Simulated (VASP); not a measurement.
# RbVF3 (Pm-3m) in VASP: single point with PBEsol

Aim: the single point of RbVF3 with PBEsol.

Everything below comes from runs of VASP 6.6.1. Logs are shortened: lines on timing, memory, paths and dates and some standing lists are left out, and cuts for length are marked.

## Step 1: The cell of the first run

It takes space group Pm-3m (No. 221, cubic). Conventional cell: a = 4.192 Å, b = 4.192 Å, c = 4.192 Å, α = 90.00°, β = 90.00°, γ = 90.00°. Rb (site symmetry m-3m) has 12 F at 2.96 Å and 8 V at 3.63 Å within 3.9 Å. V (site symmetry m-3m) has 6 F at 2.10 Å within 2.8 Å. Within 2.8 Å of F (site symmetry 4/mmm) lie 2 V at 2.10 Å.

## Step 2: Single point, PBEsol, collinear spin, ferromagnetic start (14.74 Å³/atom)

INCAR

```
SYSTEM = RbVF3
PREC = Accurate ; ENCUT = 520
EDIFF = 1E-6 ; ISMEAR = 0
SIGMA = 0.02 ; LREAL = .FALSE.
LASPH = .TRUE. ; NELM = 150
ALGO = Normal ; ISIF = 2
LWAVE = .FALSE. ; LCHARG = .FALSE.
ISPIN = 2 ; MAGMOM = 0 2.42 0 0 0
LORBIT = 11 ; LMAXMIX = 4
GGA = PS ; NBANDS = 34
```

KPOINTS

```
Automatic mesh
0
G
  8 8 8
  0 0 0
```

POSCAR

```
RbVF3
1.0
    4.1922132988      0.0000000000      0.0000000000
    0.0000000000      4.1922132988      0.0000000000
    0.0000000000      0.0000000000      4.1922132988
Rb V F
1 1 3
Direct
    0.0000000000      0.0000000000      0.0000000000
    0.5000000000      0.5000000000      0.5000000000
    0.5000000000      0.5000000000      0.0000000000
    0.0000000000      0.5000000000      0.5000000000
    0.5000000000      0.0000000000      0.5000000000
```

Potentials or basis: VASP PAW PBE potentials, release 64 (Rb_sv, V_sv, F).

On the command line:

```bash
$ cat potpaw_PBE.64/Rb_sv/POTCAR potpaw_PBE.64/V_sv/POTCAR potpaw_PBE.64/F/POTCAR > POTCAR
$ mpirun -np 1 vasp_std > vasp.out
```

OUTCAR:

```text
SYSTEM = RbVF3
   PREC = Accurate
   ENCUT = 520
   EDIFF = 1E-6
   ISMEAR = 0
   LREAL = .FALSE.
   LASPH = .TRUE.
   NELM = 150
   ISIF = 2
   ISPIN = 2
   LORBIT = 11
   GGA = PS

 ion  position               nearest neighbor table
   1  0.000  0.000  0.000-   3 2.96   4 2.96   5 2.96   4 2.96   5 2.96   3 2.96   4 2.96   4 2.96
                             3 2.96   5 2.96   5 2.96   3 2.96   2 3.63   2 3.63   2 3.63   2 3.63
   2  0.500  0.500  0.500-   3 2.10   4 2.10   5 2.10   3 2.10   5 2.10   4 2.10   1 3.63   1 3.63
                             1 3.63   1 3.63   1 3.63   1 3.63   1 3.63   1 3.63
   3  0.500  0.500  0.000-   2 2.10   2 2.10   1 2.96   1 2.96   1 2.96   1 2.96
   4  0.000  0.500  0.500-   2 2.10   2 2.10   1 2.96   1 2.96   1 2.96   1 2.96
   5  0.500  0.000  0.500-   2 2.10   2 2.10   1 2.96   1 2.96   1 2.96   1 2.96

  LATTYP: Found a simple cubic cell.
 ALAT       =     4.1922132988

  Lattice vectors:

 A1 = (   4.1922132988,   0.0000000000,   0.0000000000)
 A2 = (   0.0000000000,   4.1922132988,   0.0000000000)
 A3 = (   0.0000000000,   0.0000000000,   4.1922132988)

Analysis of symmetry for initial positions (statically):
=====================================================================
 Subroutine PRICEL returns:
 Original cell was already a primitive cell.

 Routine SETGRP: Setting up the symmetry group for a
 simple cubic supercell.

 Subroutine GETGRP returns: Found 48 space group operations
 (whereof 48 operations were pure point group operations)
 out of a pool of 48 trial point group operations.

The static configuration has the point symmetry O_h .

Analysis of symmetry for dynamics (positions and initial velocities):
=====================================================================
 Subroutine PRICEL returns:
 Original cell was already a primitive cell.

 Routine SETGRP: Setting up the symmetry group for a
 simple cubic supercell.

 Subroutine GETGRP returns: Found 48 space group operations
 (whereof 48 operations were pure point group operations)
 out of a pool of 48 trial point group operations.

The dynamic configuration has the point symmetry O_h .

Analysis of structural, dynamic, and magnetic symmetry:
=====================================================================
 Subroutine PRICEL returns:
 Original cell was already a primitive cell.

 Routine SETGRP: Setting up the symmetry group for a
 simple cubic supercell.

 Subroutine GETGRP returns: Found 48 space group operations
 (whereof 48 operations were pure point group operations)
 out of a pool of 48 trial point group operations.

The overall configuration has the point symmetry O_h .
[... 138 lines left out ...]
  energy-cutoff  :      520.00
  volume of cell :       73.68
 maximum number of plane-waves:      2008
 NGX is ok and might be reduce to    32
   NGX = 15   NGY = 15   NGZ = 15

 number of electron      42.9999983 magnetization       3.0000015

 Free energy of the ion-electron system (eV)
  ---------------------------------------------------
  ext. energy  EPLUGINS =         0.00000000
  ---------------------------------------------------
  free energy    TOTEN  =       -29.46097334 eV

  energy without entropy =      -29.46097334  energy(sigma->0) =      -29.46097334

 E-fermi :   4.6766     XC(G=0): -10.0447

 val. band max:        4.5353593327   @ k =   0.5000   0.5000   0.5000
 cond. band min:       5.0971183691   @ k =   0.0000   0.0000   0.0000
 fundamental gap:      0.5617590364
 Fermi energy:         4.6765688932

 spin component 1

 k-point     1 :       0.0000    0.0000    0.0000
  band No.  band energies     occupation
      1     -60.5483      1.00000
      2     -34.5808      1.00000
      3     -34.5806      1.00000
      4     -34.5806      1.00000
      5     -23.4227      1.00000
      6     -20.9486      1.00000
[... 853 lines left out ...]
     32      13.3939      0.00000
     33      13.8589      0.00000

 [... further k-points ...]

 spin component 2

 k-point     1 :       0.0000    0.0000    0.0000
  band No.  band energies     occupation
      1     -57.9484      1.00000
      2     -32.0117      1.00000
      3     -32.0117      1.00000
      4     -32.0117      1.00000
      5     -23.4170      1.00000
      6     -20.8827      1.00000
[... 853 lines left out ...]
     32      13.4720      0.00000
     33      14.2290      0.00000

 [... further k-points ...]

 [bands above 33 left out]

------------------------ aborting loop because EDIFF is reached ----------------------------------------

  FORCE on cell =-STRESS in cart. coord.  units (eV):
  Direction    XX          YY          ZZ          XY          YZ          ZX
  --------------------------------------------------------------------------------------
  -------------------------------------------------------------------------------------
  Total       -0.9387536     -0.9387536     -0.9387536     -0.0000000     -0.0000000     -0.0000000
  in kB      -20.4141863    -20.4141863    -20.4141863     -0.0000000     -0.0000000     -0.0000000
  external PRESSURE =     -20.4141863 kB  Pullay stress =       0.0000000 kB

 VOLUME and BASIS-vectors are now :
 -----------------------------------------------------------------------------
  energy-cutoff  :      520.00
  volume of cell :       73.68
      direct lattice vectors                 reciprocal lattice vectors
     4.192213299  0.000000000  0.000000000     0.238537481  0.000000000  0.000000000
     0.000000000  4.192213299  0.000000000     0.000000000  0.238537481  0.000000000
     0.000000000  0.000000000  4.192213299     0.000000000  0.000000000  0.238537481

 POSITION                                       TOTAL-FORCE (eV/Angst)
 -----------------------------------------------------------------------------------
      0.00000      0.00000      0.00000         0.000000      0.000000      0.000000
      2.09611      2.09611      2.09611         0.000000      0.000000      0.000000
      2.09611      2.09611      0.00000         0.000000      0.000000      0.000000
      0.00000      2.09611      2.09611         0.000000      0.000000      0.000000
      2.09611      0.00000      2.09611         0.000000      0.000000      0.000000
 -----------------------------------------------------------------------------------
    total drift:                                0.000000     -0.000000     -0.000000

  FREE ENERGIE OF THE ION-ELECTRON SYSTEM (eV)
  ---------------------------------------------------
  free  energy   TOTEN  =       -29.4609733419 eV

  energy  without entropy=      -29.4609733419  energy(sigma->0) =      -29.46097334

 total charge

# of ion       s       p       d       tot
------------------------------------------
    1        1.935   5.358   0.027   7.320
    2        2.129   6.108   3.115  11.352
    3        1.727   4.359   0.000   6.086
    4        1.727   4.359   0.000   6.086
    5        1.727   4.359   0.000   6.086
--------------------------------------------------
tot          9.245  24.544   3.141  36.930

 magnetization (x)

# of ion       s       p       d       tot
------------------------------------------
    1       -0.000   0.000   0.003   0.003
    2        0.012   0.012   2.633   2.656
    3       -0.001   0.019   0.000   0.018
    4       -0.001   0.019   0.000   0.018
    5       -0.001   0.019   0.000   0.018
--------------------------------------------------
tot          0.009   0.068   2.636   2.713
```

OSZICAR:

```text
N       E                     dE             d eps       ncg     rms          rms(c)
DAV:   1     0.425899711638E+03    0.42590E+03   -0.24075E+04  4776   0.128E+03
DAV:   2    -0.787185832415E+01   -0.43377E+03   -0.41752E+03  5416   0.373E+02
DAV:   3    -0.309760813620E+02   -0.23104E+02   -0.22879E+02  5656   0.922E+01
DAV:   4    -0.314562819400E+02   -0.48020E+00   -0.47856E+00  6782   0.117E+01
DAV:   5    -0.314631360296E+02   -0.68541E-02   -0.68529E-02  5682   0.114E+00    0.154E+01
DAV:   6    -0.293893257460E+02    0.20738E+01   -0.96046E+00  5284   0.251E+01    0.777E+00
DAV:   7    -0.294575096995E+02   -0.68184E-01   -0.96279E-01  5240   0.759E+00    0.576E+00
DAV:   8    -0.294479023435E+02    0.96074E-02   -0.14367E-01  5474   0.273E+00    0.257E+00
DAV:   9    -0.294564031533E+02   -0.85008E-02   -0.29473E-02  5534   0.141E+00    0.770E-01
DAV:  10    -0.294607491657E+02   -0.43460E-02   -0.47134E-03  5414   0.426E-01    0.157E-01
DAV:  11    -0.294607841667E+02   -0.35001E-04   -0.37805E-04  5570   0.126E-01    0.801E-02
DAV:  12    -0.294609368971E+02   -0.15273E-03   -0.21940E-04  5636   0.916E-02    0.316E-02
DAV:  13    -0.294609682633E+02   -0.31366E-04   -0.21446E-05  5474   0.309E-02    0.214E-02
DAV:  14    -0.294609719069E+02   -0.36436E-05   -0.44180E-06  4694   0.117E-02    0.744E-03
DAV:  15    -0.294609731958E+02   -0.12890E-05   -0.10350E-06  3876   0.665E-03    0.262E-03
DAV:  16    -0.294609733419E+02   -0.14612E-06   -0.17432E-07  3318   0.238E-03
   1 F= -.29460973E+02 E0= -.29460973E+02  d E =-.865165E-26  mag=     3.0000
```

stdout:

```text
POSCAR found type information on POSCAR RbV F
 POSCAR found :  3 types and       5 ions
 scaLAPACK will be used
 -----------------------------------------------------------------------------
|                                                                             |
|                                                                             |
|     You enforced a specific xc type in the INCAR file but a different       |
|     I HOPE YOU KNOW WHAT YOU ARE DOING!                                     |
|                                                                             |
 -----------------------------------------------------------------------------

 LDA part: xc-table for (Slater+PW92), standard interpolation
 POSCAR, INCAR and KPOINTS ok, starting setup
 FFT: planning ... GRIDC
 FFT: planning ... GRID_SOFT
 FFT: planning ... GRID
 WAVECAR not read
 entering main loop
```

Run time: 91 s. Hardware: 1 thread of Intel Xeon 8481C, shared host; peak memory 0.29 GiB.

Results:

```
Free energy                                           : -29.4610 eV
Pressure                                              : -2.0 GPa
Band gap on the k mesh                                : 0.56 eV (least direct gap 0.91 eV)
Net moment                                            : 3.00 μB per cell
Site moments                                          : Rb +0.00; V +2.66; F +0.02 μB
Valence electrons inside the program's atomic spheres : Rb 7.32; V 11.35; F 6.09
```

Caveat: the PAW data sets were made with another functional, which shifts forces and pressure a little. Expect the measured gap to be larger: semilocal functionals such as PBEsol lack the derivative discontinuity.
